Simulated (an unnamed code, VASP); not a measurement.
# MnAu4 in two plane-wave programs, part 2 of 2

Aim: how closely do two programs agree when they are given the same cell, functional and k mesh?  The cell comes out of the VASP series on this material, whose earlier steps may have relaxed, scaled or displaced it; both programs get it as it stands.

VASP 6.6.1 and the unnamed code.

So far: The starting structure; VASP: relaxation of cell and atoms, PBEsol.

### 3. The unnamed code: relaxation of cell and atoms, PBEsol

Level of this step: the unnamed code beside VASP: Kohn-Sham DFT, plane waves, PBEsol (unnamed code).

The unnamed code runs on its default PAW (the set named soft_2) files.

The same cell, functional, mesh and smearing now go to the unnamed code, which takes its cutoff from its data sets.

File input.yaml:

```yaml
crystal:
  lattice:
    - [-3.2196283974, 3.2196284021, 1.9732967508]
    - [3.2196283974, -3.2196284021, 1.9732967508]
    - [3.2196284021, 3.2196283974, -1.9732967508]
  atoms:
    - { symbol: Au, position: [0.601557777, 0.2046795127, 0.8062372897] }
    - { symbol: Au, position: [0.7953204873, 0.601557777, 0.3968782642] }
    - { symbol: Au, position: [0.2046795127, 0.398442223, 0.6031217358] }
    - { symbol: Au, position: [0.398442223, 0.7953204873, 0.1937627103] }
    - { symbol: Mn, position: [0.0, 0.0, 0.0], spin: 4.0 }
hamiltonian:
  xc: pbesol
  pseudopotentials: { kind: paw }
magnetization:
  spin_polarized: true
kpoints:
  mp_grid: { grid: [10, 10, 10] }
scf:
  occupations: { method: methfessel_paxton, width: 0.15 }
relax:
  f_tol: 0.01
  max_steps: 60
  cell: { stress_tol: 0.05 }
output:
  forces: true
  stress: true
```

Launch:

```bash
$ dft run input.yaml --threads 4 --pin off --max-ram 9216MiB --backend cpu --events-out ev --progress --plain --runs-dir out
```

Numbers of over 12 decimals in the logs are rounded to 6 here.

The program printed:

```text
Engine: dft, x86_64-unknown-linux-gnu
Pseudopotentials: kind: paw
Pseudopotential: Au, paw, valence charge 19, recommended cutoff 420 eV (normal), Au.paw
Pseudopotential: Mn, paw, valence charge 15, recommended cutoff 420 eV (normal), Mn.paw
Functional definition: PBEsol
  exchange = pbesol_x
  correlation = pbesol_c
Crystal: 5 atoms, lattice volume = 81.821 Å³
Basis set: ecut = 420 eV, 1615 PW (Γ), exchange–correlation on 72×72×72 points (8 copies of the dense FFT grid, shifted against one another)
Bands: 57, of which v1, the nominal top of the filled ones, is band 46 counted from 1 (45 counted from 0)
Symmetry: 8 space group operations
Space group: I4/m (ITA 87), of the structure as read, at distance tolerance 4.3e-5 Å
Magnetic group: BNS 87.75 (UNI 735), of the structure as read, at distance tolerance 4.3e-5 Å
k-points: 144 of 1000
Non-local potential: Au, projectors of the file, l = 0: 3, l = 1: 2, l = 2: 2, l = 3: 1
Non-local potential: Mn, projectors of the file, l = 0: 3, l = 1: 2, l = 2: 3, l = 3: 1
PAW form: soft (Blöchl's): semilocal exchange-correlation on the pseudo side does not see the compensation charge
PAW frozen core: Au, regenerated for the run's functional, and the local potential with it (the file was generated under x = pbe(κ = 0.804, μ = 0.219515), c = pbe(β = 0.066725))
PAW frozen core: Mn, regenerated for the run's functional, and the local potential with it (the file was generated under x = pbe(κ = 0.804, μ = 0.219515), c = pbe(β = 0.066725))
PAW one-centre angular grid: Au, 590 points (default); XC on 64 Gauss nodes
PAW one-centre angular grid: Mn, 590 points (default); XC on 64 Gauss nodes
Initial density: superposition of atomic densities (chi_scale 0.1, normalization cell, long waves kept (reshape's long-wave potential 0.01 eV rms))
Starting moments: Σ|m| = 4 μB on 1 of 5 sites
Initial wavefunctions: pseudopotential atomic-orbital guess
Functional: x = pbesol(κ = 0.804, μ = 0.123457), c = pbesol(β = 0.046)
SCF iter   1: F=—  HF=-55903.507442 eV  |F-HF|=—  |Δ(HF+E_count)|=         —  Δρ=1.15e-1 (↑9.73e-2 ↓1.15e-1)  dr2=5.78e1  dr2_m=9.03e-2  M=3.599 μB ∫|m|=3.783 μB  β_m=0.30  ethr=3.10e-3  ⟨swp⟩=5.9  Hψ=52091  notcnv=0  defer=174
Mixer restart at iter 1: flushing history
preconditioner: auto → Kerker (q_TF=auto, 2.777 Å⁻¹)  [metal: Δε(μ)=0.006 eV  Ē_g=8.962 eV  σ=0.150 eV  W_gap=0.02  n_scr=36 (ndim 8)  ℏωp=29.3 eV  f_vac=0.000  D(μ)=2.63/eV (n_scr^D=16)]
spin=Collinear: Kerker preconditioning applied to the charge; magnetization (m = ρ↑ − ρ↓) channel mixes plain (no charge-response kernel on spin).
SCF iter   2: F=—  HF=-55900.317921 eV  |F-HF|=—  |Δ(HF+E_count)|=    3.19e0  Δρ=5.41e-2 (↑4.43e-2 ↓5.41e-2)  dr2=1.66e1  dr2_m=2.31e-2  M=3.731 μB ∫|m|=3.985 μB  β_m=0.42  ethr=3.10e-3  ⟨swp⟩=3.0  Hψ=35311  notcnv=0  defer=987
SCF iter   3: F=—  HF=-55897.780014 eV  |F-HF|=—  |Δ(HF+E_count)|=    2.54e0  Δρ=1.64e-2 (↑1.64e-2 ↓1.64e-2)  dr2=2.44e0  dr2_m=2.13e-3  M=3.779 μB ∫|m|=4.087 μB  β_m=0.52  ethr=3.10e-3  ⟨swp⟩=3.0  Hψ=29082  notcnv=0  defer=1014
SCF iter   4: F=—  HF=-55897.173525 eV  |F-HF|=—  |Δ(HF+E_count)|=   6.06e-1  Δρ=1.28e-2 (↑9.75e-3 ↓1.28e-2)  dr2=2.86e-1  dr2_m=7.65e-3  M=3.870 μB ∫|m|=4.200 μB  β_m=0.71  ethr=2.68e-3  ⟨swp⟩=2.1  Hψ=21256  notcnv=0  defer=1225
SCF iter   5: F=—  HF=-55897.399183 eV  |F-HF|=—  |Δ(HF+E_count)|=         —  Δρ=1.36e-2 (↑3.32e-3 ↓1.36e-2)  dr2=1.23e-1  dr2_m=4.76e-2  M=4.039 μB ∫|m|=4.373 μB  β_m=0.71  ethr=3.14e-4  ⟨swp⟩=2.0  Hψ=28551  notcnv=0  defer=1268
Mixer restart at iter 5: flushing history
SCF iter   6: F=—  HF=-55897.434934 eV  |F-HF|=—  |Δ(HF+E_count)|=   3.58e-2  Δρ=6.24e-3 (↑6.24e-3 ↓4.96e-3)  dr2=6.71e-3  dr2_m=2.12e-2  M=4.067 μB ∫|m|=4.403 μB  β_m=0.86  ethr=1.35e-4  ⟨swp⟩=2.0  Hψ=27858  notcnv=0  defer=1268
SCF iter   7: F=—  HF=-55897.429784 eV  |F-HF|=—  |Δ(HF+E_count)|=   5.15e-3  Δρ=2.52e-3 (↑2.52e-3 ↓2.10e-3)  dr2=2.02e-2  dr2_m=7.74e-5  M=4.067 μB ∫|m|=4.402 μB  β_m=0.78  ethr=7.37e-6  ⟨swp⟩=2.0  Hψ=31825  notcnv=0  defer=1275
SCF iter   8: F=—  HF=-55897.424945 eV  |F-HF|=—  |Δ(HF+E_count)|=   4.84e-3  Δρ=7.80e-4 (↑7.77e-4 ↓7.80e-4)  dr2=9.19e-4  dr2_m=1.02e-5  M=4.070 μB ∫|m|=4.407 μB  β_m=0.89  ethr=7.37e-6  ⟨swp⟩=2.0  Hψ=29745  notcnv=0  defer=1271
SCF iter   9: F=—  HF=-55897.425706 eV  |F-HF|=—  |Δ(HF+E_count)|=   7.61e-4  Δρ=2.93e-4 (↑2.78e-4 ↓2.93e-4)  dr2=2.07e-4  dr2_m=7.65e-7  M=4.066 μB ∫|m|=4.403 μB  β_m=0.94  ethr=1.01e-6  ⟨swp⟩=2.0  Hψ=24939  notcnv=0  defer=1272
SCF iter  10: F=—  HF=-55897.417157 eV  |F-HF|=—  |Δ(HF+E_count)|=         —  Δρ=1.20e-4 (↑6.51e-5 ↓1.20e-4)  dr2=7.76e-6  dr2_m=4.23e-6  M=4.064 μB ∫|m|=4.404 μB  β_m=0.94  ethr=2.28e-7  ⟨swp⟩=2.1  Hψ=25595  notcnv=0  defer=1272
Mixer restart at iter 10: flushing history
iteration 10: the input's own smearing fills from here on; a Gaussian of 0.15 eV has filled iterations ahead of it
SCF iter  11: F=—  HF=-55897.417158 eV  |F-HF|=—  |Δ(HF+E_count)|=   6.21e-7  S|Δr|=    0.00e0  Δρ=3.71e-5 (↑3.71e-5 ↓1.97e-5)  dr2=1.60e-6  dr2_m=2.46e-7  M=4.064 μB ∫|m|=4.404 μB  β_m=0.97  ethr=8.52e-9  ⟨swp⟩=2.1  Hψ=25186  notcnv=0  defer=1272
SCF iter  12: F=—  HF=-55897.417158 eV  |F-HF|=—  |Δ(HF+E_count)|=   4.37e-7  S|Δr|=    0.00e0  Δρ=3.49e-5 (↑3.38e-5 ↓3.49e-5)  dr2=3.89e-6  dr2_m=1.61e-8  M=4.064 μB ∫|m|=4.404 μB  β_m=0.76  ethr=1.76e-9  ⟨swp⟩=2.0  Hψ=27119  notcnv=0  defer=1272
SCF iter  13: F=—  HF=-55897.417157 eV  |F-HF|=—  |Δ(HF+E_count)|=   5.71e-7  S|Δr|=    0.00e0  Δρ=1.24e-5 (↑1.24e-5 ↓7.72e-6)  dr2=2.88e-7  dr2_m=5.98e-9  M=4.064 μB ∫|m|=4.404 μB  β_m=0.75  ethr=1.76e-9  ⟨swp⟩=2.0  Hψ=25969  notcnv=0  defer=1272
SCF iter  14: F=-55897.417157 eV  HF=-55897.417157 eV  |F-HF|=2.47e-8  |Δ(HF+E_count)|=   2.99e-8  S|Δr|=    0.00e0  Δρ=3.07e-6 (↑3.07e-6 ↓2.94e-6)  dr2=3.40e-8  dr2_m=8.25e-11  M=4.064 μB ∫|m|=4.404 μB  ethr=1.10e-10  ⟨swp⟩=3.3  Hψ=43891  notcnv=0
SCF 1 converged in 14 iterations: F = -55897.417157 eV  dr2 = 3.40e-8
  greatest PAW one-centre occupation: 1.002 electrons in one spin orbital (limit 2), on the Mn atom at site 4 (counted from 0), in its partial waves of l = 1
relax step   1: F+E_penalty+E_count = -55897.41715737 eV  Δ(F+E_penalty+E_count) = +0.000e0 eV  max|allowed force component| = 6.023e-3 eV/Å  Δτ_max = 0.0000 Å  P = +0.171 GPa  Ω = 81.821 Å³  (14 SCF iters, dr2 threshold 1.00e-7 eV, accepted)
[...]
relax step   2: F+E_penalty+E_count = -55897.41699130 eV  Δ(F+E_penalty+E_count) = +1.661e-4 eV  max|allowed force component| = 9.118e-3 eV/Å  Δτ_max = 0.0013 Å  P = -0.285 GPa  Ω = 82.054 Å³  energy of the carried Pulay correction = -7.445e-5 eV  (7 SCF iters, dr2 threshold 7.63e-8 eV, rejected (line search))
[...]
relax step   3: F+E_penalty+E_count = -55897.41718307 eV  Δ(F+E_penalty+E_count) = -2.571e-5 eV  max|allowed force component| = 7.060e-4 eV/Å  Δτ_max = 0.0005 Å  P = -0.002 GPa  Ω = 81.909 Å³  energy of the carried Pulay correction = -2.808e-5 eV  (9 SCF iters, accepted)
[...]
relax step   4: F+E_penalty+E_count = -55897.41721162 eV  Δ(F+E_penalty+E_count) = -2.855e-5 eV  max|allowed force component| = 7.064e-4 eV/Å  Δτ_max = 0.0000 Å  P = -0.002 GPa  Ω = 81.909 Å³  stress off target by 1.07e-2 GPa  SCF on the basis re-selected at this cell (its energy is not comparable with the rows above)  (4 SCF iters)
basis re-selected at this cell: Δ(F+E_penalty+E_count) = -2.855e-5 eV, ΔP = -0.000 GPa vs the last step (what re-selecting the basis moved, of the pressure what is left beyond the Pulay correction that the steps carried, after the strain that the cell walked since its last selection, with what the two solves' SCF thresholds leave and, on support functions, any second-order correction that the steps lacked; it is no m [...]
SCF converged after 4 iterations
Stability not checked: this state was not tested for a lower state beside it, because cold or Methfessel-Paxton smearing, or corrected tetrahedra, fill the levels in a way that the test cannot read (fill_not_monotonic; see scf.lower_state_search)
Magnetization: 4.0657 μB (47.5329 up, 43.4671 down)
Absolute magnetization: 4.4114 μB (∫|ρ↑−ρ↓|, with the PAW one-centre terms)
Spin contamination: 0.2696 ħ² per cell (⟨S²⟩ above its minimum at these occupations)
Per-site moments (μB) at R_I (Å): [(0.030244, 1.158932), (0.030244, 1.158932), (0.030244, 1.158932), (0.030244, 1.158932), (3.915942, 1.162403)]
Free energy (F): -55897.417212 eV
Harris-Foulkes:  -55897.417212 eV  (|F-HF|=7.28e-12)
Internal energy: -55897.417489 eV  (E = F + TS)
E sigma→0 (E₀):  -55897.417281 eV
Entropy (-TS):   0.000278 eV (0.056 meV/atom)
Fermi energy:    19.894590 eV
--- Per-component energies (eV) ---
  E_band       = -1071.028080
  E_kinetic    = 2719.801712
  E_local      = -8666.368901  (includes V_loc(G=0)·N_el)
  E_nonlocal   = 557.520668
  E_hartree    = 3659.161286
  E_xc         = -1019.145404
  E_vxc        = -1243.452093  (∫ρ·V_xc dr)
  E_paw        = -39536.250807  (= ΣΔE_a)
  E_vpaw       = -1756.857466  (= ΣTr[D̂ρ^β])
  E_aug_tail   = 0.005716  (compensation charges beyond the density's cutoff)
  E_ewald      = -13613.549325
  E_core_change = 1.407567  (= ΣΔE_core)
  E_smearing   = 0.000278  (= −TS)
  E_closure    = -0.000000  (closes the sum)
  Σ components = -55897.417212   (vs F -55897.417212, Δ=0.00e0)
--- Forces (eV/Å), atoms counted from 1 ---
  atom   1  Au     0.00022558    -0.00070638    -0.00000000
  atom   2  Au    -0.00070638    -0.00022558     0.00000000
  atom   3  Au     0.00070638     0.00022558    -0.00000000
  atom   4  Au    -0.00022558     0.00070638     0.00000000
  atom   5  Mn     0.00000000     0.00000000    -0.00000000
  max |Σ_I F_I| component: 1.39e-17 eV/Å
--- Stress (GPa, compression-positive) ---
        0.001605      -0.000000      -0.000000
        0.000000       0.001605       0.000000
       -0.000000       0.000000      -0.010652
  P = ⅓ Tr σ = -0.0025 GPa (-0.025 kbar)
--- Relaxed structure (3 steps of the walk, 2 accepted, 1 SCFs on fresh bases) ---
  F+E_penalty+E_count = -55897.41721162 eV   max|allowed force component| = 7.064e-4 eV/Å   (the final SCF, on the basis selected at the relaxed cell)
  cell:  # Å, volume = 81.9087 Å³
    - [-3.221026, 3.221026, 1.973702]
    - [3.221026, -3.221026, 1.973702]
    - [3.221026, 3.221026, -1.973702]
  atoms:
    - { symbol: Au, position: [0.601549, 0.204762, 0.806311] }
    - { symbol: Au, position: [0.795238, 0.601549, 0.396787] }
    - { symbol: Au, position: [0.204762, 0.398451, 0.603213] }
    - { symbol: Au, position: [0.398451, 0.795238, 0.193689] }
    - { symbol: Mn, position: [0, 0, 0] }
```

The job ended after 61 s (4 threads of AMD EPYC 7R43, shared host; peak memory 1.2 GiB).

### 4. Differences

Known differences besides the PAW data sets themselves: both relaxations stop at a tolerance, which leaves soft axes loose, and VASP keeps its plane-wave basis; the data sets hold 91 valence electrons in the unnamed code (default PAW (the set named soft_2) files) and 57 in VASP; the cutoff is 420 eV in the unnamed code and 450 eV in VASP; the unnamed code makes its cores anew for this functional, VASP keeps those of its PBE data sets; VASP leaves aspherical gradient terms in its spheres out (LASPH is not set), the unnamed code keeps them; the unnamed code adds a Pulay correction to the stress that steers its cell, VASP none; site moments are counted in spheres of each program's own size. Total energies have different zeros and are not compared.

Both answers:

```tsv
quantity	unnamed code	VASP	difference
volume (Å³)	81.91	81.80	+0.13 %
edge a after relaxation, in the typed setting (Å)	4.964	4.962	+0.05 %
total moment (μB)	4.07	4.07	0.00
moment on Mn5 (μB)	3.92	3.88	+0.04
```

The walks stopped with 0.00 GPa left in the unnamed code and -0.02 GPa in VASP; each walk ends within a tolerance, so the volume difference is uncertain by about these residues over the bulk modulus, most in soft cells.

### 5. Outcome

| Item | Value |
| --- | --- |
| difference in volume (relaxation of cell and atoms, PBEsol) | 0.13 % |

The difference in volume is 0.13 % (relaxation of cell and atoms, PBEsol), within the 1.2 % picked in this series as the mark of a large difference, as far as the stopping tolerances let one tell. How closely two codes agree says nothing of how well the functional describes the real material.

[Lines on the potential files, build, host, timing and source positions are cut from VASP's logs without a mark.]

[Logs are printed without paths, hosts, clocks, repeated set-up lines and the standing remarks that a program may print on its own settings, such as how far it seeks lower states.]

[Hosts, paths, dates, database ids (printed as entryN), source tags and the programs' standing remarks are cut or masked in the printed files.]
